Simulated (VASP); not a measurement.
# Si32Cl (a cell with a defect) in VASP: settings compared, part 3 of 3

VASP 6.6.1. Earlier steps stand in the parts before.

**6. Single point, r2SCAN**

Input file POSCAR:

```
Si32Cl
1.0
   -5.4697269702      5.4697269702      5.4697269702
    5.4697269702     -5.4697269702      5.4697269702
    5.4697269702      5.4697269702     -5.4697269702
Si Cl
32 1
Direct
   -0.0019731326     -0.0006861307      0.2473714748
    0.0028786105      0.2487542067      0.0033710212
    0.0028312554      0.5018271790      0.7494421941
   -0.0020594636      0.7461326212      0.5005863034
    0.2469578635     -0.0003762139     -0.0017014961
    0.2507857427      0.2526257318      0.7536610518
    0.2474066422      0.4970357029      0.5005238307
    0.2400601649      0.7389906842      0.2402952209
    0.5003212836     -0.0007826037      0.7605509589
    0.5002470176      0.2591304912      0.5006506525
    0.5005173937      0.4968820769      0.2470758826
    0.5003249017      0.7462937973     -0.0017672652
    0.7598909438     -0.0008195142      0.5005223571
    0.7537274766      0.2528973256      0.2515493452
    0.7490587772      0.5017211284      0.0025042775
    0.7537522132      0.7502872575      0.7538918019
    0.0079193827     -0.0007556790      0.5004191709
    0.0004541169      0.2493777056      0.2508527879
   -0.0081004146      0.4911988974     -0.0078900351
    0.0004681497      0.7495223992      0.7506415627
    0.2428855981     -0.0007784904      0.2431658894
    0.2503046320      0.2496035626      0.0005624943
    0.2505102560      0.4995939560      0.7505226815
    0.2427931474      0.7417256744      0.5005419037
    0.5003031299     -0.0003696605      0.0087555332
    0.4997721785      0.2565694402      0.7579352026
    0.5006344981      0.5074115907      0.5004783733
    0.5001647794      0.7416219845      0.2428791441
    0.7581412366     -0.0004761573      0.7584214387
    0.7578035423      0.2567921329      0.5005285346
    0.7505840956      0.4994898883      0.2503802019
    0.7503296645      0.7495667324      0.0004833832
    0.5003948936     -0.0010594673      0.5007073417
```

Input file INCAR.step1:

```
SYSTEM = Si32Cl
PREC = Accurate
ENCUT = 440
ISMEAR = -1
SIGMA = 0.01
LREAL = Auto
LASPH = .True.
NELM = 120
NELECT = 136.0
NBANDS = 90
GGA = PE
ALGO = Normal
EDIFF = 1E-5
LWAVE = .True.
LCHARG = .False.
GGA_COMPAT = .False.
```

Input file INCAR.step2:

```
SYSTEM = Si32Cl
PREC = Accurate
ENCUT = 440
EDIFF = 1E-6
ISMEAR = -1
SIGMA = 0.01
LREAL = Auto
LASPH = .True.
NELM = 120
ALGO = Normal
ISIF = 2
LWAVE = .False.
LCHARG = .True.
METAGGA = R2SCAN
LMIXTAU = .True.
LELF = .True.
LVHAR = .True.
NELECT = 136.0
NBANDS = 90
ISTART = 1
GGA_COMPAT = .False.
```

Input file KPOINTS:

```
Automatic mesh
0
Gamma
  1 1 1
  0.25 0.25 0.25
```

Potentials or basis: VASP PAW PBE potentials, release 64 (Si, Cl).

Run with:

```console
$ cat potpaw_PBE.64/Si/POTCAR potpaw_PBE.64/Cl/POTCAR > POTCAR
$ cp INCAR.step1 INCAR
$ mpirun -np 1 vasp_std > vasp.out
$ cp INCAR.step2 INCAR
$ mpirun -np 1 vasp_std > vasp.out
```

OUTCAR:

```text
SYSTEM = Si32Cl
   PREC = Accurate
   ENCUT = 440
   EDIFF = 1E-6
   ISMEAR = -1
   LREAL = Auto
   LASPH = .True.
   NELM = 120
   ISIF = 2
   METAGGA = R2SCAN
   NELECT = 136.0
   ISTART = 1

 ion  position               nearest neighbor table
   1  0.998  0.999  0.247-  21 2.33  18 2.35  32 2.35  17 2.37
   2  0.003  0.249  0.003-  29 2.33  18 2.35  22 2.35  19 2.37
   3  0.003  0.502  0.749-  30 2.33  23 2.35  20 2.35  19 2.37
   4  0.998  0.746  0.501-  24 2.33  31 2.35  20 2.35  17 2.37
   5  0.247  1.000  0.998-  21 2.33  20 2.35  22 2.35  25 2.37
   6  0.251  0.253  0.754-  26 2.33  22 2.35  23 2.35  17 2.37
   7  0.247  0.497  0.501-  24 2.33  18 2.35  23 2.35  27 2.37
   8  0.240  0.739  0.240-  19 2.35  21 2.45  28 2.45  24 2.45  33 2.47
   9  0.500  0.999  0.761-  25 2.35  24 2.45  26 2.45  29 2.45  33 2.46
  10  0.500  0.259  0.501-  27 2.35  21 2.45  26 2.45  30 2.45  33 2.47
  11  0.501  0.497  0.247-  28 2.33  22 2.35  31 2.35  27 2.37
  12  0.500  0.746  0.998-  28 2.33  23 2.35  32 2.35  25 2.37
  13  0.760  0.999  0.501-  17 2.35  30 2.45  28 2.45  29 2.45  33 2.46
  14  0.754  0.253  0.252-  30 2.33  31 2.35  18 2.35  25 2.37
[... 250 lines left out ...]
  band No.  band energies     occupation
      1     -12.3457      2.00000
      2      -5.8870      2.00000
      3      -5.8861      2.00000
      4      -5.8859      2.00000
      5      -5.2549      2.00000
      6      -4.2378      2.00000
[... 72 lines left out ...]
     79       7.7692      0.00000
     80       7.9018      0.00000
 [bands above 80 left out]

------------------------ aborting loop because EDIFF is reached ----------------------------------------

  FORCE on cell =-STRESS in cart. coord.  units (eV):
  Direction    XX          YY          ZZ          XY          YZ          ZX
  --------------------------------------------------------------------------------------
  -------------------------------------------------------------------------------------
  Total       16.1845257     16.1886044     16.1935065      0.0187116      0.0157169     -0.0317361
  in kB       39.6144494     39.6244326     39.6364314      0.0457999      0.0384700     -0.0776797
  external PRESSURE =      39.6251044 kB  Pullay stress =       0.0000000 kB

 VOLUME and BASIS-vectors are now :
 -----------------------------------------------------------------------------
  energy-cutoff  :      440.00
  volume of cell :      654.57
      direct lattice vectors                 reciprocal lattice vectors
    -5.469726970  5.469726970  5.469726970     0.000000000  0.091412241  0.091412241
     5.469726970 -5.469726970  5.469726970     0.091412241  0.000000000  0.091412241
     5.469726970  5.469726970 -5.469726970     0.091412241  0.091412241  0.000000000

 POSITION                                       TOTAL-FORCE (eV/Angst)
 -----------------------------------------------------------------------------------
      1.36009      1.34601      9.57185        -0.002951      0.004815      0.002502
      1.36331     -1.32643      1.35792        -0.010677     -0.024621     -0.002112
      6.82862      1.36987     -1.33890         0.001394     -0.001959     -0.022301
      1.36075      4.11539      6.80153        -0.005003      0.004418      0.018471
      9.57730      1.34354      1.35804        -0.002769      0.018954     -0.001811
      4.13238      4.11226     -1.36880        -0.014558      0.005638      0.005289
[... 25 lines left out ...]
     -0.00153      0.00682      8.20138         0.004532      0.004000     -0.013378
      5.46564      0.01182      5.46222         0.007711     -0.016439      0.003686
 -----------------------------------------------------------------------------------
    total drift:                               -0.000991      0.014013     -0.006633

  FREE ENERGIE OF THE ION-ELECTRON SYSTEM (eV)
  ---------------------------------------------------
  free  energy   TOTEN  =      -275.3067175456 eV

  energy  without entropy=     -275.3067175455  energy(sigma->0) =     -275.30671755
```

OUTCAR.step1:

```text
SYSTEM = Si32Cl
   PREC = Accurate
   ENCUT = 440
   ISMEAR = -1
   LREAL = Auto
   LASPH = .True.
[... 379 lines left out ...]
      4.13238      4.11226     -1.36880         0.000184      0.002823      0.003133
[... 25 lines left out ...]
     -0.00153      0.00682      8.20138         0.004988      0.003732     -0.012670
      5.46564      0.01182      5.46222         0.008006     -0.018183      0.002545
 -----------------------------------------------------------------------------------
    total drift:                               -0.001223      0.014607     -0.006930

  FREE ENERGIE OF THE ION-ELECTRON SYSTEM (eV)
  ---------------------------------------------------
  free  energy   TOTEN  =      -164.0360758550 eV

  energy  without entropy=     -164.0360758550  energy(sigma->0) =     -164.03607585
```

OSZICAR.step1:

```text
N       E                     dE             d eps       ncg     rms          rms(c)
DAV:   1     0.357629323604E+03    0.35763E+03   -0.47853E+04   180   0.110E+03
DAV:   2    -0.127672349315E+03   -0.48530E+03   -0.46139E+03   214   0.177E+02
DAV:   3    -0.166281490627E+03   -0.38609E+02   -0.37568E+02   224   0.442E+01
DAV:   4    -0.167402370134E+03   -0.11209E+01   -0.11121E+01   208   0.882E+00
DAV:   5    -0.167439530732E+03   -0.37161E-01   -0.37108E-01   216   0.150E+00    0.238E+01
DAV:   6    -0.164978370245E+03    0.24612E+01   -0.15460E+00   200   0.279E+00    0.144E+01
DAV:   7    -0.164010919558E+03    0.96745E+00   -0.28410E+00   216   0.379E+00    0.109E+00
DAV:   8    -0.164028361407E+03   -0.17442E-01   -0.19827E-01   200   0.125E+00    0.115E+00
DAV:   9    -0.164032774443E+03   -0.44130E-02   -0.21699E-02   200   0.376E-01    0.424E-01
DAV:  10    -0.164034945244E+03   -0.21708E-02   -0.10638E-02   208   0.250E-01    0.167E-01
DAV:  11    -0.164035939958E+03   -0.99471E-03   -0.18601E-03   208   0.120E-01    0.272E-01
DAV:  12    -0.164035928986E+03    0.10972E-04   -0.24229E-04   208   0.382E-02    0.160E-01
DAV:  13    -0.164036087543E+03   -0.15856E-03   -0.17130E-04   208   0.366E-02    0.159E-01
DAV:  14    -0.164036071057E+03    0.16485E-04   -0.82077E-05   200   0.286E-02    0.473E-02
DAV:  15    -0.164036075855E+03   -0.47976E-05   -0.75487E-05   176   0.191E-02
   1 F= -.16403608E+03 E0= -.16403608E+03  d E =-.255154E-10
```

Run time: 15 min. Hardware: 1 thread of Intel Xeon 8259CL, shared host; peak memory 0.77 GiB.

Results:

```
Free energy   : -275.3067 eV
Largest force : 0.056 eV/Å
```

Forces in eV/Å, atoms in the order of the input:
```
Si  -0.003  0.005  0.003
Si  -0.011 -0.025 -0.002
Si   0.001 -0.002 -0.022
Si  -0.005  0.004  0.018
Si  -0.003  0.019 -0.002
Si  -0.015  0.006  0.005
Si   0.009 -0.005  0.002
Si   0.017  0.008  0.011
Si   0.001 -0.009  0.007
Si  -0.005  0.002  0.005
Si   0.021  0.002  0.004
Si   0.009  0.005  0.002
Si   0.002 -0.002  0.002
Si  -0.005  0.008 -0.020
Si  -0.012  0.006 -0.006
Si   0.002 -0.020  0.010
Si   0.015 -0.007 -0.013
Si  -0.001 -0.006  0.005
Si   0.016  0.028  0.020
Si  -0.003 -0.002 -0.004
Si  -0.001 -0.056  0.003
Si  -0.003  0.002 -0.011
Si  -0.004  0.002 -0.003
Si   0.002 -0.005 -0.049
Si  -0.022 -0.018  0.017
Si   0.042  0.011  0.010
Si  -0.021  0.019 -0.026
Si  -0.047  0.004  0.002
Si  -0.001  0.047 -0.005
Si   0.006 -0.007  0.050
Si   0.006 -0.003 -0.005
Si   0.005  0.004 -0.013
Cl   0.008 -0.016  0.004
```

Caveat: the k points lie up to 0.81 Å⁻¹ apart, too coarse for converged energies, forces and pressures; the cell carries a net charge on a neutralising background, which shifts energy and pressure; the cell is charged against a uniform background, so pressure and absolute levels hang on convention; the PAW data sets were made with another functional, which shifts forces and pressure a little.
